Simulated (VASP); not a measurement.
# Ga4BiAs3 (P-43m) in VASP: a series of runs, part 2 of 2

VASP 6.6.1. The steps go on from the part before.

### 5 Single point, r2SCAN

This run uses another cell than the first one, of 24.91 Å³/atom.

Input file POSCAR:

```
Ga4BiAs3
1.0
    5.8409894560      0.0000000000      0.0000000000
    0.0000000000      5.8409894560      0.0000000000
    0.0000000000      0.0000000000      5.8409894560
Ga Bi As
4 1 3
Direct
    0.2614427744      0.2614427744      0.2614427744
    0.2614427744      0.7385572256      0.7385572256
    0.7385572256      0.2614427744      0.7385572256
    0.7385572256      0.7385572256      0.2614427744
    0.0000000000      0.0000000000      0.0000000000
    0.5000000000      0.5000000000      0.0000000000
    0.5000000000      0.0000000000      0.5000000000
    0.0000000000      0.5000000000      0.5000000000
```

Input file INCAR.step1:

```
SYSTEM = Ga4BiAs3
PREC = Accurate
ENCUT = 520
ISMEAR = 0
SIGMA = 0.1
LREAL = .FALSE.
LASPH = .TRUE.
NELM = 80
NBANDS = 51
GGA = PE
ALGO = Normal
EDIFF = 1E-4
LWAVE = .TRUE.
LCHARG = .FALSE.
```

Input file INCAR.step2:

```
SYSTEM = Ga4BiAs3
PREC = Accurate
ENCUT = 520
EDIFF = 1E-6
ISMEAR = 0
SIGMA = 0.1
LREAL = .FALSE.
LASPH = .TRUE.
NELM = 80
ALGO = Normal
ISIF = 2
LWAVE = .FALSE.
LCHARG = .TRUE.
METAGGA = R2SCAN
LMIXTAU = .TRUE.
LELF = .TRUE.
LVHAR = .TRUE.
NBANDS = 51
ISTART = 1
```

Input file KPOINTS:

```
Automatic mesh
0
G
  6 6 6
  0 0 0
```

Launch:

```bash
$ cat potpaw_PBE.64/Ga_d/POTCAR potpaw_PBE.64/Bi_d/POTCAR potpaw_PBE.64/As/POTCAR > POTCAR
$ cp INCAR.step1 INCAR
$ mpirun -np 1 vasp_std > vasp.out
$ cp INCAR.step2 INCAR
$ mpirun -np 1 vasp_std > vasp.out
```

Run time: 11 min. Hardware: 1 thread of AMD EPYC 9R45 (Zen 5), shared host; peak memory 0.44 GiB.

The run converged. Its results:

- Free energy: -150.7119 eV
- Pressure: 0.0 GPa
- Largest force: 0.005 eV/Å
- Band gap on the k mesh: zero (filled and empty bands touch)

Forces in eV/Å, atoms in the order of the input:
```
Ga  -0.003 -0.003 -0.003
Ga  -0.003  0.003  0.003
Ga   0.003 -0.003  0.003
Ga   0.003  0.003 -0.003
Bi   0.000  0.000  0.000
As   0.000  0.000  0.000
As   0.000  0.000  0.000
As   0.000  0.000  0.000
```

Levels at points of the mesh, in eV from the Fermi level:
```tsv
k point	band 39	band 40	band 41	band 42	band 43	band 44
(0.00, 0.00, 0.00)	-0.13	-0.04	-0.04	-0.04	1.22	1.53
(0.50, 0.00, 0.00)	-2.18	-1.45	-1.45	1.63	2.02	2.78
(0.50, 0.50, 0.00)	-1.58	-1.00	-1.00	2.20	2.20	2.73
(0.50, 0.50, 0.50)	-0.70	-0.70	-0.70	0.60	0.60	0.60
```

Caveat: the PAW data sets were made with another functional, which shifts forces and pressure a little; spin-orbit coupling is left out, which moves the levels of the heavy elements.

### 6 Single point, r2SCAN (25.66 Å³/atom)

This run uses another cell than the first one, of 25.66 Å³/atom.

Input file POSCAR:

```
Ga4BiAs3
1.0
    5.8988247961      0.0000000000      0.0000000000
    0.0000000000      5.8988247961      0.0000000000
    0.0000000000      0.0000000000      5.8988247961
Ga Bi As
4 1 3
Direct
    0.2612408789      0.2612408789      0.2612408789
    0.2612408789      0.7387591211      0.7387591211
    0.7387591211      0.2612408789      0.7387591211
    0.7387591211      0.7387591211      0.2612408789
    0.0000000000      0.0000000000      0.0000000000
    0.5000000000      0.5000000000      0.0000000000
    0.5000000000      0.0000000000      0.5000000000
    0.0000000000      0.5000000000      0.5000000000
```

Input file INCAR.step1:

```
PREC     = Accurate       # precision mode
ENCUT    = 520            # plane-wave cutoff, eV
ISMEAR   = 0              # smearing method
SIGMA    = 0.1            # smearing width, eV
LREAL    = F              # projectors in reciprocal space
LASPH    = T              # aspherical terms in the spheres
NELM     = 80             # most SCF steps
NBANDS   = 51             # bands
GGA      = PE             # functional
ALGO     = Normal         # electronic algorithm
EDIFF    = 1E-4           # SCF threshold, eV
LWAVE    = T              # write WAVECAR
LCHARG   = F              # write CHGCAR
```

Input file INCAR.step2:

```
PREC     = Accurate       # precision mode
ENCUT    = 520            # plane-wave cutoff, eV
EDIFF    = 1E-6           # SCF threshold, eV
ISMEAR   = 0              # smearing method
SIGMA    = 0.1            # smearing width, eV
LREAL    = F              # projectors in reciprocal space
LASPH    = T              # aspherical terms in the spheres
NELM     = 80             # most SCF steps
ALGO     = Normal         # electronic algorithm
ISIF     = 2              # what is computed and relaxed
LWAVE    = F              # write WAVECAR
LCHARG   = T              # write CHGCAR
METAGGA  = R2SCAN         # meta-GGA
LMIXTAU  = T            
LELF     = T              # ELF
LVHAR    = T            
NBANDS   = 51             # bands
ISTART   = 1
```

Input file KPOINTS:

```
Automatic mesh
0
Gamma
  6 6 6
```

Potentials or basis: VASP PAW PBE potentials, release 64 (Ga_d, Bi_d, As).

Launch:

```bash
$ cat potpaw_PBE.64/Ga_d/POTCAR potpaw_PBE.64/Bi_d/POTCAR potpaw_PBE.64/As/POTCAR > POTCAR
$ cp INCAR.step1 INCAR
$ mpirun -np 1 vasp_std > vasp.out
$ cp INCAR.step2 INCAR
$ mpirun -np 1 vasp_std > vasp.out
```

Run time: 10 min. Hardware: 1 thread of AMD EPYC 9R45 (Zen 5), shared host; peak memory 0.44 GiB.

Results (log left out):

- Free energy: -150.6799 eV
- Pressure: -1.7 GPa
- Largest force: 0.012 eV/Å
- Band gap on the k mesh: zero (filled and empty bands touch)

Forces on the atoms (eV/Å):
```
Ga  -0.007 -0.007 -0.007
Ga  -0.007  0.007  0.007
Ga   0.007 -0.007  0.007
Ga   0.007  0.007 -0.007
Bi   0.000  0.000  0.000
As   0.000  0.000  0.000
As   0.000  0.000  0.000
As   0.000  0.000  0.000
```

Levels at points of the mesh, in eV from the Fermi level:
| k point | band 39 | band 40 | band 41 | band 42 | band 43 | band 44 |
| --- | --- | --- | --- | --- | --- | --- |
| (0.00, 0.00, 0.00) | -0.30 | -0.04 | -0.04 | -0.04 | 1.24 | 1.54 |
| (0.50, 0.00, 0.00) | -2.09 | -1.39 | -1.39 | 1.65 | 2.05 | 2.71 |
| (0.50, 0.50, 0.00) | -1.52 | -0.96 | -0.96 | 2.15 | 2.15 | 2.64 |
| (0.50, 0.50, 0.50) | -0.68 | -0.68 | -0.68 | 0.54 | 0.54 | 0.54 |

Caveat: the PAW data sets were made with another functional, which shifts forces and pressure a little; spin-orbit coupling is left out, which moves the levels of the heavy elements.

### 7 The runs side by side

```tsv
cell	k mesh	gap on the mesh (eV)	pressure (GPa)	largest force (eV/Å)
a = 5.940 Å, 8 atoms, atomic positions A	4 × 4 × 4	none	-2.7	0.05
a = 5.722 Å, 8 atoms, atomic positions B	6 × 6 × 6	0.19	4.4	-
a = 5.782 Å, 8 atoms, atomic positions C	6 × 6 × 6	0.06	2.0	-
a = 5.841 Å, 8 atoms, atomic positions D	6 × 6 × 6	none	0.0	0.01
a = 5.899 Å, 8 atoms, atomic positions E	6 × 6 × 6	none	-1.7	0.01
```

Alike in all rows: task single point; level r2SCAN; potentials or basis VASP PAW PBE potentials, release 64 (Ga_d, Bi_d, As); no spin polarisation; cutoff (eV) 520; smearing gaussian 0.1 eV.

Caveats: the PAW data sets were made with another functional, which shifts forces and pressure a little; spin-orbit coupling is left out, which moves the levels of the heavy elements; the cell stands under pressure (at least some runs); the smearing spreads over this small gap (at least some runs).

Total energies depend on the potentials used, so only differences within one code and one set of settings carry meaning.
